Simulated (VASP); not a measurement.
A calculation with VASP 6.6.1 of TiWC2 (ASE script, structure typed inline):

The input run.py:

```python
from ase import Atoms
from ase.calculators.vasp import Vasp
from ase.dft.bandgap import bandgap

atoms = Atoms(
    ['W', 'Ti', 'C', 'C'],
    cell=[[1.5344247749, 0.8859005568, 5.0555035516], [-1.5344247749, 0.8859005568, 5.0555035516], [0.0, -1.7718011137, 5.0555035516]],
    scaled_positions=[[0.0, 0.0, 0.0], [0.5, 0.5, 0.5], [0.750628, 0.750628, 0.750628], [0.249372, 0.249372, 0.249372]],
    pbc=True,
)
calc = Vasp(
    directory='calc',
    xc='pbesol',
    pp='PBE',
    setups={'base': 'minimal', 'W': '_sv', 'Ti': '_sv'},
    prec='Accurate',
    encut=520,
    ediff=1e-07,
    ismear=0,
    sigma=0.1,
    lreal=False,
    lasph=True,
    nelm=100,
    algo='Fast',
    isif=2,
    lwave=False,
    lcharg=False,
    kpts=[10, 10, 10],
    gamma=True,
    nbands=25,
)
atoms.calc = calc

print('energy (eV):', atoms.get_potential_energy())
print('free energy (eV):', atoms.get_potential_energy(force_consistent=True))
print('forces (eV/A):')
print(atoms.get_forces())
print('stress (eV/A^3, Voigt):', atoms.get_stress())
print('Fermi level (eV):', calc.get_fermi_level())
gap, top, bottom = bandgap(calc)
print('band gap (eV):', gap, 'from (spin, k, band)', top, 'to', bottom)
```

Potentials or basis: VASP PAW PBE potentials, release 64 (W_sv, Ti_sv, C).

Command:

```sh
$ python run.py
```

The cell comes from a database or a generator and needn't be the stable form of this composition.

Q: Write the same calculation in another form: native input, structure from a POSCAR.

A: As run:

The input INCAR:

```
  PREC = Accurate
  ENCUT = 520
  EDIFF = 1E-7
  ISMEAR = 0
  SIGMA = 0.1
  LREAL = False
  LASPH = True
  NELM = 80
  ALGO = Normal
  ISIF = 2
  LWAVE = False
  LCHARG = True
  GGA = PS
  LELF = True
  LVHAR = True
  NBANDS = 25
```

The input KPOINTS:

```
regular mesh
0
Gamma
  10 10 10
```

The input POSCAR:

```
TiWC2
1.0
    1.5344247749      0.8859005568      5.0555035516
   -1.5344247749      0.8859005568      5.0555035516
    0.0000000000     -1.7718011137      5.0555035516
W Ti C
1 1 2
Cartesian
    0.0000000000      0.0000000000      0.0000000000
    0.0000000000     -0.0000000001      7.5832553274
    0.0000000000     -0.0000000001     11.3844075598
    0.0000000000      0.0000000000      3.7821030950
```

Potentials or basis: VASP PAW PBE potentials, release 64 (W_sv, Ti_sv, C).

The run is started by

```console
$ cat potpaw_PBE.64/W_sv/POTCAR potpaw_PBE.64/Ti_sv/POTCAR potpaw_PBE.64/C/POTCAR > POTCAR
$ mpirun -np 1 vasp_std > vasp.out
```

Both were run:

|  | ASE script, structure typed inline | native input, structure from a POSCAR |
| --- | --- | --- |
| Pressure | -8.6 GPa | -8.6 GPa |
| Largest force | 0.035 eV/Å | 0.035 eV/Å |
| Band gap on the k mesh | none (metal or under the smearing width) | none (metal or under the smearing width) |

Keys that steer only the numerical path or the files written may differ.

Caveat: the PAW data sets were made with another functional, which shifts forces and pressure a little.

Of two timed runs behind this (PBEsol single point; inputs of 4 atoms), the shorter took 2.3 min of wall time and the longer 6.1 min, on one MPI rank of Intel Xeon Platinum 8559C (Emerald Rapids). The hosts were shared with other jobs.
